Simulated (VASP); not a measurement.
# SnPbSe2 (R-3m) in VASP: notebook

The runs below take SnPbSe2 through single point, with r2SCAN.

Everything below comes from runs of VASP 6.6.1. Logs are shortened: lines on timing, memory, paths and dates and some standing lists are left out, and cuts for length are marked.

**1. The cell of the first run**

It takes space group R-3m (No. 166, trigonal). Conventional cell: a = 4.315 Å, b = 4.315 Å, c = 21.134 Å, α = 90.00°, β = 90.00°, γ = 120.00°. Sn (site symmetry -3m) has 6 Se at 3.02 Å within 4.0 Å. Pb (site symmetry -3m) has 6 Se at 3.08 Å within 4.1 Å. Within 4.0 Å of Se (site symmetry 3m) lie 3 Sn at 3.02 Å and 3 Pb at 3.08 Å.

**2. Single point, r2SCAN**

Contents of POSCAR:

```
SnPbSe2
1.0
    2.1573100000      1.2455200000      7.0447200000
   -2.1573100000      1.2455200000      7.0447200000
    0.0000000000     -2.4910500000      7.0447200000
Sn Pb Se
1 1 2
Direct
    0.5000000000      0.5000000000      0.5000000000
    0.0000000000      0.0000000000      0.0000000000
    0.7525600000      0.7525600000      0.7525600000
    0.2474400000      0.2474400000      0.2474400000
```

Contents of INCAR.step1:

```
SYSTEM = SnPbSe2
PREC = Accurate
ENCUT = 520
ISMEAR = 0
SIGMA = 0.01
LREAL = .FALSE.
LASPH = .TRUE.
NELM = 60
NBANDS = 28
GGA = PE
ALGO = Normal
EDIFF = 1E-4
LWAVE = .TRUE.
LCHARG = .FALSE.
```

Contents of INCAR.step2:

```
SYSTEM = SnPbSe2
PREC = Accurate
ENCUT = 520
EDIFF = 1E-7
ISMEAR = 0
SIGMA = 0.01
LREAL = .FALSE.
LASPH = .TRUE.
NELM = 60
ALGO = Normal
ISIF = 2
LWAVE = .FALSE.
LCHARG = .FALSE.
METAGGA = R2SCAN
LMIXTAU = .TRUE.
NBANDS = 28
ISTART = 1
```

Contents of KPOINTS:

```
regular mesh
0
G
  2 2 2
  0 0 0
```

Potentials or basis: VASP PAW PBE potentials, release 64 (Sn_d, Pb_d, Se).

Command:

```bash
$ cat potpaw_PBE.64/Sn_d/POTCAR potpaw_PBE.64/Pb_d/POTCAR potpaw_PBE.64/Se/POTCAR > POTCAR
$ cp INCAR.step1 INCAR
$ mpirun -np 1 vasp_std > vasp.out
$ cp INCAR.step2 INCAR
$ mpirun -np 1 vasp_std > vasp.out
```

OUTCAR:

```text
SYSTEM = SnPbSe2
   PREC = Accurate
   ENCUT = 520
   EDIFF = 1E-7
   ISMEAR = 0
   LREAL = .FALSE.
   LASPH = .TRUE.
   NELM = 60
   ISIF = 2
   METAGGA = R2SCAN
   ISTART = 1

 ion  position               nearest neighbor table
   1  0.500  0.500  0.500-   4 3.02   4 3.02   3 3.02   3 3.02   4 3.02   3 3.02
   2  0.000  0.000  0.000-   3 3.08   3 3.08   4 3.08   4 3.08   3 3.08   4 3.08
   3  0.753  0.753  0.753-   1 3.02   1 3.02   1 3.02   2 3.08   2 3.08   2 3.08
   4  0.247  0.247  0.247-   1 3.02   1 3.02   1 3.02   2 3.08   2 3.08   2 3.08

  LATTYP: Found a trigonal (rhomboedric) cell.
 ALAT       =     7.4721741404
 COS(alpha) =     0.8332901965

  Lattice vectors:

 A1 = (   2.1573100000,   1.2455200000,   7.0447200000)
 A2 = (  -2.1573100000,   1.2455200000,   7.0447200000)
 A3 = (   0.0000000000,  -2.4910500000,   7.0447200000)

Analysis of symmetry for initial positions (statically):
=====================================================================
 Subroutine PRICEL returns:
 Original cell was already a primitive cell.

 Routine SETGRP: Setting up the symmetry group for a
 trigonal (rhombohedral) supercell.

 Subroutine GETGRP returns: Found 12 space group operations
 (whereof 12 operations were pure point group operations)
 out of a pool of 12 trial point group operations.

The static configuration has the point symmetry D_3d.

Analysis of symmetry for dynamics (positions and initial velocities):
=====================================================================
 Subroutine PRICEL returns:
 Original cell was already a primitive cell.

 Routine SETGRP: Setting up the symmetry group for a
 trigonal (rhombohedral) supercell.

 Subroutine GETGRP returns: Found 12 space group operations
 (whereof 12 operations were pure point group operations)
 out of a pool of 12 trial point group operations.

The dynamic configuration has the point symmetry D_3d.

 Subroutine INISYM returns: Found 12 space group operations
 (whereof 12 operations are pure point group operations),
 and found     1 'primitive' translations

----------------------------------------------------------------------------------------

                                     Primitive cell

  volume of cell :     113.5741

  direct lattice vectors                    reciprocal lattice vectors
     2.157310000  1.245520000  7.044720000     0.231770121  0.133812561  0.047316824
    -2.157310000  1.245520000  7.044720000    -0.231770121  0.133812561  0.047316824
     0.000000000 -2.491050000  7.044720000     0.000000000 -0.267625121  0.047316634

  length of vectors
     7.472174140  7.472174140  7.472175719     0.271775776  0.271775776  0.271775771

  position of ions in fractional coordinates (direct lattice)
     0.500000000  0.500000000  0.500000000
     0.000000000  0.000000000  0.000000000
     0.752560000  0.752560000  0.752560000
     0.247440000  0.247440000  0.247440000

  ion indices of the primitive-cell ions
   primitive index   ion index
                 1           1
                 2           2
                 3           3
                 4           4

----------------------------------------------------------------------------------------

 KPOINTS: regular mesh

Automatic generation of k-mesh.
 Grid dimensions read from file:
 generate k-points for:    2    2    2

 Generating k-lattice:

  Cartesian coordinates                     Fractional coordinates (reciprocal lattice)
     0.115885061  0.066906280  0.023658412     0.500000000  0.000000000  0.000000000
    -0.115885061  0.066906280  0.023658412     0.000000000  0.500000000  0.000000000
     0.000000000 -0.133812561  0.023658317     0.000000000  0.000000000  0.500000000

  Length of vectors
     0.135887888  0.135887888  0.135887885

  Shift w.r.t. Gamma in fractional coordinates (k-lattice)
     0.000000000  0.000000000  0.000000000

 Subroutine IBZKPT returns following result:
 ===========================================

 Found      4 irreducible k-points:

 Following reciprocal coordinates:
            Coordinates               Weight
  0.000000  0.000000  0.000000      1.000000
  0.500000  0.000000 -0.000000      3.000000
  0.500000  0.500000 -0.000000      3.000000
  0.500000  0.500000  0.500000      1.000000
   k-points           NKPTS =      4   k-points in BZ     NKDIM =      4   number of bands    NBANDS=     28
   number of dos      NEDOS =    301   number of ions     NIONS =      4
   total plane-waves  NPLWV = 175616
   dimension x,y,z NGX =    56 NGY =   56 NGZ =   56
   dimension x,y,z NGXF=   112 NGYF=  112 NGZF=  112
   ions per type =               1   1   2
   NGX,Y,Z   is equivalent  to a cutoff of  12.46, 12.46, 12.46 a.u.
   NGXF,Y,Z  is equivalent  to a cutoff of  24.92, 24.92, 24.92 a.u.
 SYSTEM =  SnPbSe2
   PREC   = accura    normal or accurate (medium, high low for compatibility)
   ISTART =      1    job   : 0-new  1-cont  2-samecut
   ICHARG =      0    charge: 1-file 2-atom 10-const
   ISPIN  =      1    spin polarized calculation?
   LNONCOLLINEAR =      F non collinear calculations
   LSORBIT =      F    spin-orbit coupling
   LASPH  =      T    aspherical Exc in radial PAW
   ENCUT  =  520.0 eV  38.22 Ry    6.18 a.u.  13.89 13.89 13.89*2*pi/ulx,y,z
   NELM   =     60;   NELMIN=  2; NELMDL=  0     # of ELM steps
   EDIFF  = 0.1E-06   stopping-criterion for ELM
   LREAL  =      F    real-space projection
   EDIFFG = 0.1E-05   stopping-criterion for IOM
   NSW    =      0    number of steps for IOM
   IBRION =     -1    ionic relax: 0-MD 1-quasi-New 2-CG
   NFREE  =      0    steps in history (QN), initial steepest desc. (CG)
   ISIF   =      2    stress and relaxation
   ISYM   =      2    0-nonsym 1-usesym 2-fastsym
   POTIM  = 0.5000    time-step for ionic-motion
   TEBEG  =    0.0;   TEEND  =   0.0 temperature during run
   PSTRESS=    0.0 pullay stress
   NELECT =      40.0000    total number of electrons
   NUPDOWN=      -1.0000    fix difference up-down
   EMIN   =  10.00;   EMAX   =-10.00  energy-range for DOS
   EFERMI =   0.00;   METHOD = LEGACY
   ISMEAR =     0;   SIGMA  =   0.01  broadening in eV -4-tet -1-fermi 0-gaus
   EFERMI_NEDOS =   21; number of points for ismear=-14 and -15
   IALGO  =     38    algorithm
   IMIX   =      4    mixing-type and parameters
     AMIX     =   0.40;   BMIX     =  1.00
     AMIX_MAG =   1.60;   BMIX_MAG =  1.00
  volume/ion in A,a.u.               =      28.39       191.61
  Fermi-wavevector in a.u.,A,eV,Ry     =   1.156117  2.184744 18.185628  1.336606
  Thomas-Fermi vector in A             =   2.292740
   LORBIT       =      0    0 simple, 1 ext, 2 COOP (PROOUT), +10 PAW based schemes
   METAGGA = R2SCAN    functional components
   LHFCALC =     F    Hartree Fock is set to
   AEXX    =    0.0000 exact exchange contribution
   IVDW    =     0    specifies the selected vdW correction
   LEPSILON=     F    determine dielectric tensor
   LRPA    =     F    only Hartree local field effects (RPA)
 non-spin polarized calculation
 Gauss-broadening in eV      SIGMA  =   0.01
  energy-cutoff  :      520.00
  volume of cell :      113.57
 maximum number of plane-waves:      3066
 NGX is ok and might be reduce to    56
   NGX = 27   NGY = 27   NGZ = 27

 number of electron      40.0000005 magnetization

 Free energy of the ion-electron system (eV)
  ---------------------------------------------------
  ext. energy  EPLUGINS =         0.00000000
  ---------------------------------------------------
  free energy    TOTEN  =      -110.90283644 eV

  energy without entropy =     -110.90268549  energy(sigma->0) =     -110.90276097

 E-fermi :   5.4543     XC(G=0): -10.0115

 val. band max:        5.4360764049   @ k =   0.5000   0.5000  -0.0000
 cond. band min:       5.4725935682   @ k =   0.5000   0.5000  -0.0000
 fundamental gap:      0.0365171633
 Fermi energy:         5.4543343632

 k-point     1 :       0.0000    0.0000    0.0000
  band No.  band energies     occupation
      1     -17.1845      2.00000
      2     -17.1845      2.00000
      3     -17.1603      2.00000
      4     -17.1603      2.00000
      5     -17.1580      2.00000
      6     -12.7295      2.00000
[... 20 lines left out ...]
     27      11.6857      0.00000
     28      11.7003      0.00000

 k-point     2 :       0.5000    0.0000   -0.0000
  band No.  band energies     occupation
      1     -17.1924      2.00000
      2     -17.1722      2.00000
      3     -17.1689      2.00000
      4     -17.1617      2.00000
      5     -17.1505      2.00000
      6     -12.7692      2.00000
[... 20 lines left out ...]
     27      10.9280      0.00000
     28      11.2278      0.00000

 k-point     3 :       0.5000    0.5000   -0.0000
  band No.  band energies     occupation
      1     -17.1924      2.00000
      2     -17.1722      2.00000
      3     -17.1690      2.00000
      4     -17.1617      2.00000
      5     -17.1505      2.00000
      6     -12.7687      2.00000
[... 20 lines left out ...]
     27      11.4692      0.00000
     28      13.9576      0.00000

 k-point     4 :       0.5000    0.5000    0.5000
  band No.  band energies     occupation
      1     -17.1845      2.00000
      2     -17.1845      2.00000
      3     -17.1603      2.00000
      4     -17.1603      2.00000
      5     -17.1580      2.00000
      6     -12.7295      2.00000
[... 20 lines left out ...]
     27      11.7928      0.00000
     28      11.8141      0.00000

------------------------ aborting loop because EDIFF is reached ----------------------------------------

  FORCE on cell =-STRESS in cart. coord.  units (eV):
  Direction    XX          YY          ZZ          XY          YZ          ZX
  --------------------------------------------------------------------------------------
  -------------------------------------------------------------------------------------
  Total        3.1650164      3.1650155      0.1553805      0.0000000     -0.0000001      0.0000000
  in kB       44.6485269     44.6485143      2.1919354      0.0000000     -0.0000010      0.0000000
  external PRESSURE =      30.4963255 kB  Pullay stress =       0.0000000 kB

 VOLUME and BASIS-vectors are now :
 -----------------------------------------------------------------------------
  energy-cutoff  :      520.00
  volume of cell :      113.57
      direct lattice vectors                 reciprocal lattice vectors
     2.157310000  1.245520000  7.044720000     0.231770121  0.133812561  0.047316824
    -2.157310000  1.245520000  7.044720000    -0.231770121  0.133812561  0.047316824
     0.000000000 -2.491050000  7.044720000     0.000000000 -0.267625121  0.047316634

 POSITION                                       TOTAL-FORCE (eV/Angst)
 -----------------------------------------------------------------------------------
      0.00000     -0.00001     10.56708         0.000000      0.000000      0.000000
      0.00000      0.00000      0.00000        -0.000000      0.000000      0.000000
      0.00000     -0.00001     15.90472        -0.000000     -0.000000      0.209859
      0.00000     -0.00000      5.22944        -0.000000      0.000000     -0.209859
 -----------------------------------------------------------------------------------
    total drift:                               -0.000000     -0.000000      0.000000

  FREE ENERGIE OF THE ION-ELECTRON SYSTEM (eV)
  ---------------------------------------------------
  free  energy   TOTEN  =      -110.9028364418 eV

  energy  without entropy=     -110.9026854938  energy(sigma->0) =     -110.90276097
```

Run time: 6.5 min. Hardware: 1 thread of Oxide Virtual Turin-like, shared host; peak memory 0.43 GiB.

What came out:

* Free energy: -110.9028 eV
* Pressure: 3.0 GPa
* Largest force: 0.210 eV/Å
* Band gap on the k mesh: 0.04 eV

Forces on the atoms (eV/Å):
```
Sn   0.000  0.000  0.000
Pb   0.000  0.000  0.000
Se   0.000  0.000  0.210
Se   0.000  0.000 -0.210
```

Levels at points of the mesh, in eV from the valence-band top:
```
           k point  band 17  band 18  band 19  band 20  band 21  band 22  band 23  band 24
(0.00, 0.00, 0.00)    -2.43    -2.09    -2.09    -0.06     0.05     1.26     1.26     4.36
(0.50, 0.00, 0.00)    -3.24    -3.10    -2.73    -2.29     2.67     2.73     3.25     3.38
(0.50, 0.50, 0.00)    -3.85    -2.11    -2.07     0.00     0.04     1.25     1.26     3.35
(0.50, 0.50, 0.50)    -2.28    -2.28    -1.45    -1.23     1.74     2.28     2.43     2.43
```

Caveat: the k points lie up to 0.85 Å⁻¹ apart, too coarse for converged energies, forces and pressures; the PAW data sets were made with another functional, which shifts forces and pressure a little; spin-orbit coupling is left out, which moves the levels of the heavy elements. A k mesh can miss the band edges.

(Part 1 of 3 ends here.)
